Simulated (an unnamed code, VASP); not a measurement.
# AlN in two plane-wave programs

Wanted: the spread between two codes on one cell, functional and k mesh. The cell is taken from a series of runs on this material, whose earlier steps may have relaxed, scaled, displaced or heated it; both programs get it as it stands.

Main program and level: unnamed code; plane waves, with VASP 6.6.1 beside it; PBE.

## Step 1: Set-up

The structure is tetragonal, space group I-4m2 (No. 119). Conventional cell: a = 3.020 Å, b = 3.020 Å, c = 4.533 Å, α = 90.00°, β = 90.00°, γ = 90.00°. N has 4 Al at 1.89 Å nearest. Nearest to Al lie 4 N at 1.89 Å. Farther neighbours and most contacts between anions are not listed.

Structure file:

```cif
data_structure
_symmetry_space_group_name_H-M 'I-4m2'
_symmetry_Int_Tables_number 119
_cell_length_a 3.0197
_cell_length_b 3.0197
_cell_length_c 4.5326
_cell_angle_alpha 90.000
_cell_angle_beta 90.000
_cell_angle_gamma 90.000
_cell_volume 41.33
loop_
_atom_site_label
_atom_site_type_symbol
_atom_site_symmetry_multiplicity
_atom_site_Wyckoff_symbol
_atom_site_fract_x
_atom_site_fract_y
_atom_site_fract_z
_atom_site_occupancy
N1 N 2 d 0.50000 0.00000 0.25000 1
Al1 Al 2 a 0.00000 0.00000 0.00000 1
```

## Step 2: VASP: zone-centre phonons, PBE

Second derivatives magnify differences that forces hide, and they need a tight electronic threshold.

Lines of VASP's logs that name or quote its potential files are left out.

The input, INCAR:

```
SYSTEM = AlN
PREC = Accurate
ENCUT = 600
EDIFF = 1E-08
NELM = 120
ISMEAR = 0
SIGMA = 0.01
LREAL = .FALSE.
ALGO = Normal
GGA = PE
NBANDS = 10
LORBIT = 11
LWAVE = .FALSE.
LCHARG = .FALSE.
ISIF = 2
IBRION = 8
LEPSILON = .TRUE.
LASPH = .TRUE.
GGA_COMPAT = .FALSE.
EFERMI = MIDGAP
KPAR = 2
```

The input, POSCAR:

```
AlN
1.0
    0.0000000000      2.1352204783      2.2663038473
    2.1352204783      0.0000000000      2.2663038473
    2.1352204783      2.1352204783      0.0000000000
N Al
1 1
Direct
    0.2500000000      0.2500000000      0.2500000000
    0.0000000000      0.0000000000      0.0000000000
```

The input, KPOINTS:

```
Automatic mesh
0
Gamma
12 12 12
0 0 0
```

Potentials, in the order of the species: N and Al (PBE family, release 64).

The run is started by

```bash
$ mpirun -np 2 vasp_std
```

Numbers of over 12 decimals in the logs are rounded to 6 here.

What it wrote:

```text
[banner, memory and clock lines left out]
running    2 mpi-ranks, on    1 nodes
 distrk:  each k-point on    1 cores,    2 groups
 distr:  one band on    1 cores,    1 groups

 POSCAR found type information on POSCAR N Al
 POSCAR found :  2 types and       2 ions
 LDA part: xc-table for (Slater+PW92), standard interpolation
 POSCAR, INCAR and KPOINTS ok, starting setup
 FFT: planning ... GRIDC
 FFT: planning ... GRID_SOFT
 FFT: planning ... GRID
 WAVECAR not read
 entering main loop
       N       E                     dE             d eps       ncg     rms          rms(c)
DAV:   1     0.157960070090E+02    0.15796E+02   -0.43311E+03  3284   0.765E+02
DAV:   2    -0.160856109635E+02   -0.31882E+02   -0.30873E+02  3912   0.163E+02
DAV:   3    -0.171999447232E+02   -0.11143E+01   -0.11127E+01  3920   0.310E+01
DAV:   4    -0.172055605715E+02   -0.56158E-02   -0.56155E-02  3710   0.224E+00
DAV:   5    -0.172056287541E+02   -0.68183E-04   -0.68182E-04  3768   0.238E-01    0.864E+00
DAV:   6    -0.148260713512E+02    0.23796E+01   -0.12261E+01  3912   0.200E+01    0.286E+00
DAV:   7    -0.148197879392E+02    0.62834E-02   -0.15321E-01  3564   0.329E+00    0.202E+00
DAV:   8    -0.148143265580E+02    0.54614E-02   -0.24557E-02  3424   0.177E+00    0.521E-01
DAV:   9    -0.148133534732E+02    0.97308E-03   -0.25273E-03  3764   0.353E-01    0.223E-01
DAV:  10    -0.148134122952E+02   -0.58822E-04   -0.45196E-04  3590   0.148E-01    0.225E-02
DAV:  11    -0.148134158774E+02   -0.35822E-05   -0.21373E-05  3700   0.327E-02    0.129E-02
DAV:  12    -0.148134159986E+02   -0.12123E-06   -0.62406E-07  3622   0.700E-03    0.161E-03
DAV:  13    -0.148134159974E+02    0.12039E-08   -0.20497E-07  3708   0.281E-03    0.894E-04
DAV:  14    -0.148134160028E+02   -0.54306E-08   -0.12128E-08  1960   0.873E-04
   1 F= -.14813416E+02 E0= -.14813416E+02  d E =0.000000E+00
 Linear response reoptimize wavefunctions to high precision
DAV:   1    -0.148134160036E+02   -0.74886E-09   -0.19699E-09  3512   0.340E-04
DAV:   2    -0.148134160036E+02   -0.90381E-11   -0.19940E-11  1782   0.417E-05
 Linear response G [H, r] |phi>, progress :
  Direction:   1
       N       E                     dE             d eps       ncg     rms
RMM:   1    -0.335074026826E+02   -0.33507E+02    0.17034E+01  7963   0.525E+01
RMM:   2    -0.303185874961E+02    0.31888E+01   -0.12224E+00  5274   0.106E+01
RMM:   3    -0.303303587936E+02   -0.11771E-01   -0.14772E-02  5356   0.104E+00
RMM:   4    -0.303306934245E+02   -0.33463E-03   -0.19820E-04  5612   0.131E-01
RMM:   5    -0.303306990272E+02   -0.56027E-05   -0.31544E-06  5700   0.197E-02
RMM:   6    -0.303306993284E+02   -0.30128E-06    0.18345E-07  5939   0.308E-03
RMM:   7    -0.303306993506E+02   -0.22127E-07   -0.27941E-07  5924   0.653E-04
RMM:   8    -0.303306993245E+02    0.26022E-07   -0.94648E-07  5466   0.237E-04
RMM:   9    -0.303306993564E+02   -0.31826E-07    0.14568E-07  4328   0.183E-04
RMM:  10    -0.303306993557E+02    0.69525E-09    0.72273E-08  4011   0.182E-04
 Linear response G [H, r] |phi>, progress :
  Direction:   2
       N       E                     dE             d eps       ncg     rms
RMM:   1    -0.293927911615E+02   -0.29393E+02    0.44513E+01  7904   0.512E+01
RMM:   2    -0.279829199576E+02    0.14099E+01   -0.10737E+00  5240   0.988E+00
RMM:   3    -0.279956399484E+02   -0.12720E-01   -0.13975E-02  5366   0.986E-01
RMM:   4    -0.279959423652E+02   -0.30242E-03   -0.19924E-04  5589   0.124E-01
RMM:   5    -0.279959460773E+02   -0.37121E-05   -0.46620E-06  5704   0.186E-02
RMM:   6    -0.279959461992E+02   -0.12189E-06   -0.69498E-08  5980   0.291E-03
RMM:   7    -0.279959462075E+02   -0.82940E-08   -0.27453E-07  5902   0.607E-04
RMM:   8    -0.279959462088E+02   -0.13515E-08   -0.12221E-06  5412   0.213E-04
RMM:   9    -0.279959462231E+02   -0.14265E-07   -0.17220E-07  4368   0.163E-04
RMM:  10    -0.279959462219E+02    0.11586E-08   -0.98867E-07  4038   0.163E-04
RMM:  11    -0.279959462209E+02    0.10330E-08   -0.10819E-06  3548   0.163E-04
RMM:  12    -0.279959462219E+02   -0.10472E-08   -0.84512E-07  2977   0.164E-04
 Linear response G [H, r] |phi>, progress :
  Direction:   3
       N       E                     dE             d eps       ncg     rms
RMM:   1    -0.313811416803E+02   -0.31381E+02    0.29040E+01  7785   0.512E+01
RMM:   2    -0.291250501181E+02    0.22561E+01   -0.11196E+00  5227   0.994E+00
RMM:   3    -0.291369156665E+02   -0.11866E-01   -0.14242E-02  5319   0.100E+00
RMM:   4    -0.291372108507E+02   -0.29518E-03   -0.20353E-04  5534   0.127E-01
RMM:   5    -0.291372147928E+02   -0.39421E-05   -0.48246E-06  5605   0.192E-02
RMM:   6    -0.291372149433E+02   -0.15050E-06   -0.56696E-08  5815   0.302E-03
RMM:   7    -0.291372149523E+02   -0.90317E-08    0.23866E-08  5728   0.641E-04
 Linear response to external field (no local field effect), progress :
  Direction:   1
       N       E                     dE             d eps       ncg     rms          rms(c)
[...]
RMM:   1    -0.182794170798E+00   -0.18279E+00   -0.61741E-01  7345   0.213E+00
RMM:   2    -0.187579268460E+00   -0.47851E-02   -0.16661E-03  5295   0.298E-01
RMM:   3    -0.187596471001E+00   -0.17203E-04   -0.21491E-05  5381   0.299E-02
RMM:   4    -0.187596851933E+00   -0.38093E-06   -0.40788E-07  5559   0.407E-03
[...]
RMM:   9    -0.225394774343E+00   -0.44619E-06   -0.76536E-10 14924   0.250E-04    0.143E-05
RMM:  10    -0.225394829205E+00   -0.54862E-07   -0.19104E-11 10484   0.345E-05    0.454E-06
 change of polarisation eV/A/(eV/A) component  2 :     0.046     0.410     0.005
 dielectric tensor                  component  2 :     0.403     4.586     0.044
 Linear response to external field, progress :
  Direction:   3
       N       E                     dE             d eps       ncg     rms          rms(c)
RMM:   1    -0.208266159302E+00   -0.20827E+00   -0.72962E-01 12467   0.225E+00
RMM:   2    -0.212366377169E+00   -0.41002E-02   -0.17584E-03  9048   0.305E-01    0.687E-01
RMM:   3    -0.209051324261E+00    0.33151E-02   -0.31197E-03  8800   0.381E-01    0.417E-01
RMM:   4    -0.221759593196E+00   -0.12708E-01   -0.48889E-03  9188   0.485E-01    0.654E-02
RMM:   5    -0.224181398934E+00   -0.24218E-02   -0.94404E-05  9212   0.802E-02    0.104E-02
RMM:   6    -0.224335028897E+00   -0.15363E-03   -0.12789E-06  9530   0.973E-03    0.469E-03
RMM:   7    -0.224460366784E+00   -0.12534E-03   -0.52221E-07  9292   0.628E-03    0.329E-04
RMM:   8    -0.224459950109E+00    0.41668E-06   -0.30316E-09  9779   0.458E-04    0.120E-04
RMM:   9    -0.224460511472E+00   -0.56136E-06   -0.76636E-10  8713   0.261E-04    0.103E-05
RMM:  10    -0.224460617217E+00   -0.10575E-06   -0.59646E-11  6252   0.364E-05    0.466E-06
 change of polarisation eV/A/(eV/A) component  3 :     0.097     0.021     0.407
 dielectric tensor                  component  3 :     0.848     0.182     4.567
 Linear response DOF=           4
 Linear response progress:
  Degree of freedom:   1/  4
       N       E                     dE             d eps       ncg     rms          rms(c)
RMM:   1    -0.234478021826E+00   -0.23448E+00    0.21713E-01 18957   0.330E+00
RMM:   2    -0.235577556604E+00   -0.10995E-02   -0.23092E-03 14611   0.464E-01    0.177E-01
RMM:   3    -0.236615138200E+00   -0.10376E-02   -0.66466E-04 14138   0.186E-01    0.878E-02
RMM:   4    -0.238603949762E+00   -0.19888E-02   -0.56527E-04 13899   0.170E-01    0.237E-02
RMM:   5    -0.238659879185E+00   -0.55929E-04   -0.17992E-05 15846   0.400E-02    0.262E-03
RMM:   6    -0.238678187431E+00   -0.18308E-04   -0.21071E-07 16309   0.372E-03    0.108E-03
RMM:   7    -0.238673483201E+00    0.47042E-05   -0.26550E-08 16134   0.150E-03    0.933E-05
RMM:   8    -0.238672409498E+00    0.10737E-05   -0.57066E-10 16590   0.174E-04    0.539E-05
RMM:   9    -0.238672394271E+00    0.15227E-07   -0.42671E-10 16670   0.785E-05    0.429E-06
RMM:  10    -0.238672419790E+00   -0.25519E-07   -0.28891E-10 17628   0.178E-05    0.219E-06
RMM:  11    -0.238672427515E+00   -0.77251E-08   -0.17018E-09 15124   0.154E-05    0.174E-07
 first order change of Fermi-energy   0.26321E-04
 force on displaced ion       1 direction 1 : -14.437   0.000   0.000
 Born effective charge ion    1 direction 1 :  -2.527   0.000   0.000
 Linear response progress:
  Degree of freedom:   2/  4
       N       E                     dE             d eps       ncg     rms          rms(c)
RMM:   1    -0.234050398872E+00   -0.23405E+00    0.23990E-01 11134   0.331E+00
RMM:   2    -0.235752406410E+00   -0.17020E-02   -0.22058E-03  8613   0.452E-01    0.182E-01
RMM:   3    -0.236729047997E+00   -0.97664E-03   -0.72578E-04  8185   0.193E-01    0.900E-02
RMM:   4    -0.238725708623E+00   -0.19967E-02   -0.63057E-04  8178   0.177E-01    0.235E-02
RMM:   5    -0.238758459700E+00   -0.32751E-04   -0.19680E-05  9237   0.412E-02    0.269E-03
RMM:   6    -0.238778246321E+00   -0.19787E-04   -0.21576E-07  9422   0.382E-03    0.114E-03
RMM:   7    -0.238773226532E+00    0.50198E-05   -0.29926E-08  9319   0.157E-03    0.862E-05
RMM:   8    -0.238772307524E+00    0.91901E-06   -0.12203E-09  9677   0.183E-04    0.528E-05
RMM:   9    -0.238772303209E+00    0.43145E-08   -0.12243E-09  9646   0.866E-05    0.431E-06
 first order change of Fermi-energy   0.78840E-03
 force on displaced ion       1 direction 3 :   0.000   0.000 -15.750
 Born effective charge ion    1 direction 3 :   0.000   0.000  -2.568
 Linear response progress:
  Degree of freedom:   3/  4
       N       E                     dE             d eps       ncg     rms          rms(c)
RMM:   1    -0.593770733631E-02   -0.59377E-02   -0.54596E-03 22965   0.698E-01
RMM:   2    -0.527900577064E-02    0.65870E-03   -0.29809E-04 14693   0.157E-01    0.845E-02
RMM:   3    -0.519181640603E-02    0.87189E-04   -0.53498E-05 15293   0.534E-02    0.470E-02
RMM:   4    -0.520692218440E-02   -0.15106E-04   -0.48731E-05 15100   0.532E-02    0.818E-03
RMM:   5    -0.520638554920E-02    0.53664E-06   -0.19150E-06 15516   0.126E-02    0.965E-04
RMM:   6    -0.520479945626E-02    0.15861E-05   -0.46359E-08 15990   0.160E-03    0.454E-04
RMM:   7    -0.520326931229E-02    0.15301E-05   -0.14131E-08 15761   0.816E-04    0.524E-05
RMM:   8    -0.520327041076E-02   -0.10985E-08   -0.67627E-10 16286   0.811E-05    0.282E-05
 first order change of Fermi-energy  -0.26539E-06
 force on displaced ion       2 direction 1 : -14.436  -0.000  -0.000
 Born effective charge ion    2 direction 1 :   2.527   0.000   0.000
 Linear response progress:
  Degree of freedom:   4/  4
       N       E                     dE             d eps       ncg     rms          rms(c)
RMM:   1    -0.613558451846E-02   -0.61356E-02   -0.21542E-03 13331   0.742E-01
RMM:   2    -0.560375373718E-02    0.53183E-03   -0.29570E-04  8691   0.156E-01    0.890E-02
RMM:   3    -0.551470297023E-02    0.89051E-04   -0.65102E-05  9001   0.572E-02    0.489E-02
RMM:   4    -0.554393837273E-02   -0.29235E-04   -0.57337E-05  8826   0.557E-02    0.859E-03
RMM:   5    -0.554602304544E-02   -0.20847E-05   -0.19591E-06  9028   0.128E-02    0.978E-04
RMM:   6    -0.554486645883E-02    0.11566E-05   -0.33601E-08  9296   0.158E-03    0.446E-04
RMM:   7    -0.554336046643E-02    0.15060E-05   -0.10028E-08  9179   0.797E-04    0.465E-05
RMM:   8    -0.554337176712E-02   -0.11301E-07   -0.20840E-10  9446   0.783E-05    0.222E-05
RMM:   9    -0.554335587762E-02    0.15889E-07   -0.58822E-10  9632   0.290E-05    0.379E-06
RMM:  10    -0.554335457275E-02    0.13049E-08   -0.12352E-09  9689   0.510E-06    0.217E-06
 first order change of Fermi-energy   0.78770E-04
 force on displaced ion       2 direction 3 :  -0.000  -0.000 -15.752
 Born effective charge ion    2 direction 3 :   0.000   0.000   2.569
 Born effective charges drift removed
 Linear response finished
```

Hardware: 2 MPI ranks of AMD EPYC 9R45 (Zen 5), shared host.

Parts of OUTCAR (step 2):

```text
ion  position               nearest neighbor table
   1  0.250  0.250  0.250-   2 1.89   2 1.89   2 1.89   2 1.89
   2  0.000  0.000  0.000-   1 1.89   1 1.89   1 1.89   1 1.89

  LATTYP: Found a body centered tetragonal cell.
 ALAT       =     3.0196577591
 C/A-ratio  =     1.5010335794

 Subroutine GETGRP returns: Found  8 space group operations
 (whereof  8 operations were pure point group operations)

The static configuration has the point symmetry D_2d.

 Found    163 irreducible k-points:

   k-points           NKPTS =    163   k-points in BZ     NKDIM =    163   number of bands    NBANDS=     10

   dimension x,y,z NGX =    28 NGY =   28 NGZ =   24
   dimension x,y,z NGXF=    56 NGYF=   56 NGZF=   48

   ENCUT  =  600.0 eV  44.10 Ry    6.64 a.u.   6.22  6.22  6.03*2*pi/ulx,y,z

   NELECT =       8.0000    total number of electrons

 k-points in reciprocal lattice and weights: Automatic mesh
   0.00000000  0.00000000  0.00000000       0.001
   0.08333333  0.00000000  0.00000000       0.005
   0.16666667  0.00000000  0.00000000       0.005
   0.25000000 -0.00000000  0.00000000       0.005
   0.33333333  0.00000000  0.00000000       0.005
   0.41666667  0.00000000  0.00000000       0.005
   0.50000000 -0.00000000  0.00000000       0.002
   0.08333333  0.08333333  0.00000000       0.001
   0.16666667  0.08333333  0.00000000       0.005
[...]
-0.33333333  0.16666667  0.50000000       0.002
  -0.25000000  0.25000000  0.50000000       0.001

 average (electrostatic) potential at core
       1 -59.8282       2 -71.5194

  Total        1.1736611      1.1736611     -0.0419874      0.0000000      0.0000000      0.0000000
  in kB       90.9954547     90.9954547     -3.2553352      0.0000000      0.0000000      0.0000000
  external PRESSURE =      59.5785247 kB  Pullay stress =       0.0000000 kB

  energy-cutoff  :      600.00
  volume of cell :       20.66
      direct lattice vectors                 reciprocal lattice vectors
     0.000000000  2.135220478  2.266303847    -0.234167855  0.234167855  0.220623550
     2.135220478  0.000000000  2.266303847     0.234167855 -0.234167855  0.220623550
     2.135220478  2.135220478  0.000000000     0.234167855  0.234167855 -0.220623550

 POSITION                                       TOTAL-FORCE (eV/Angst)
 -----------------------------------------------------------------------------------
      1.06761      1.06761      1.13315        -0.000000     -0.000000      0.000000
      0.00000      0.00000      0.00000         0.000000      0.000000      0.000000
 -----------------------------------------------------------------------------------
    total drift:                                0.000002      0.000002     -0.000002

 MACROSCOPIC STATIC DIELECTRIC TENSOR (including local field effects in DFT)
 ------------------------------------------------------
           4.586138     0.000000     0.000000
          -0.000000     4.586138    -0.000000
           0.000000     0.000000     4.567327
 ------------------------------------------------------

 PIEZOELECTRIC TENSOR (including local field effects)  for field in x, y, z        (C/m^2)
          XX          YY          ZZ          XY          YZ          ZX
  --------------------------------------------------------------------------------
  x    -0.00000     0.00000     0.00000     0.00000    -0.61182     0.00000
  y     0.00000    -0.00000     0.00000     0.00000     0.00000    -0.61182
  z     0.00000     0.00000     0.00000    -0.61323     0.00000     0.00000

 BORN EFFECTIVE CHARGES (including local field effects) (in |e|, cummulative output)
 ---------------------------------------------------------------------------------
 ion    1
    1    -2.52680     0.00000     0.00000
    2     0.00000    -2.52680     0.00000
    3     0.00000     0.00000    -2.56844
 ion    2
    1     2.52680     0.00000     0.00000
    2     0.00000     2.52680     0.00000
    3     0.00000     0.00000     2.56844

 Eigenvectors and eigenvalues of the dynamical matrix
 ----------------------------------------------------

   1 f  =   20.435714 THz   128.401379 2PiTHz  681.662051 cm-1    84.515285 meV
             X         Y         Z           dx          dy          dz
      1.067610  1.067610  1.133152     0.000000    0.000000    0.811379
      0.000000  0.000000  0.000000     0.000000   -0.000000   -0.584520

   2 f  =   19.564681 THz   122.928514 2PiTHz  652.607499 cm-1    80.912981 meV
             X         Y         Z           dx          dy          dz
      1.067610  1.067610  1.133152    -0.485254   -0.650306    0.000000
      0.000000  0.000000  0.000000     0.349553    0.468448   -0.000000

   3 f  =   19.564681 THz   122.928514 2PiTHz  652.607499 cm-1    80.912981 meV
             X         Y         Z           dx          dy          dz
      1.067610  1.067610  1.133152     0.650306   -0.485254    0.000000
      0.000000  0.000000  0.000000    -0.468448    0.349553   -0.000000

   4 f/i=    0.000136 THz     0.000854 2PiTHz    0.004533 cm-1     0.000562 meV
             X         Y         Z           dx          dy          dz
      1.067610  1.067610  1.133152    -0.560324    0.166336   -0.000000
      0.000000  0.000000  0.000000    -0.777849    0.230910   -0.000000

   5 f/i=    0.000136 THz     0.000854 2PiTHz    0.004533 cm-1     0.000562 meV
             X         Y         Z           dx          dy          dz
      1.067610  1.067610  1.133152    -0.166336   -0.560324    0.000000
      0.000000  0.000000  0.000000    -0.230910   -0.777849    0.000000

   6 f/i=    0.000552 THz     0.003471 2PiTHz    0.018425 cm-1     0.002284 meV
             X         Y         Z           dx          dy          dz
      1.067610  1.067610  1.133152    -0.000000   -0.000000   -0.584520
      0.000000  0.000000  0.000000    -0.000000   -0.000000   -0.811379

 MACROSCOPIC STATIC DIELECTRIC TENSOR IONIC CONTRIBUTION
 ------------------------------------------------------
           3.872643    -0.000000     0.000000
          -0.000000     3.872643     0.000000
           0.000000     0.000000     3.667422
 ------------------------------------------------------

 ELASTIC MODULI CONTR FROM IONIC RELAXATION (kBar)
 Direction    XX          YY          ZZ          XY          YZ          ZX
 --------------------------------------------------------------------------------
 XX           0.0000      0.0000      0.0000      0.0000      0.0000      0.0000
 YY           0.0000      0.0000      0.0000      0.0000      0.0000      0.0000
 ZZ           0.0000      0.0000      0.0000      0.0000      0.0000      0.0000
 XY           0.0000      0.0000      0.0000   -424.4245      0.0000      0.0000
 YZ           0.0000      0.0000      0.0000      0.0000   -478.6259     -0.0000
 ZX           0.0000      0.0000      0.0000      0.0000     -0.0000   -463.2477
 --------------------------------------------------------------------------------

 PIEZOELECTRIC TENSOR IONIC CONTR  for field in x, y, z        (C/m^2)
          XX          YY          ZZ          XY          YZ          ZX
  --------------------------------------------------------------------------------
  x     0.00000     0.00000     0.00000     0.00000     1.28107     0.00000
  y     0.00000     0.00000     0.00000     0.00000    -0.00000     1.26033
  z     0.00000     0.00000     0.00000     1.17396     0.00000     0.00000
```

The gap is read on the k-mesh alone, so it is an upper bound where the band edges lie off the mesh. Energies printed during the response cycles are not total energies of the cell.

(Continued in part 2 of 2.)

[Lines on the potential files, build, host, timing and source positions are cut from VASP's logs without a mark.]

[Logs are printed without paths, hosts, clocks, repeated set-up lines and the standing remarks that a program may print on its own settings, such as how far it seeks lower states.]

[Hosts, paths, dates, database ids (printed as entryN), source tags and the programs' standing remarks are cut or masked in the printed files.]

[VASP runs that did not converge can be left out without a line of their own.]
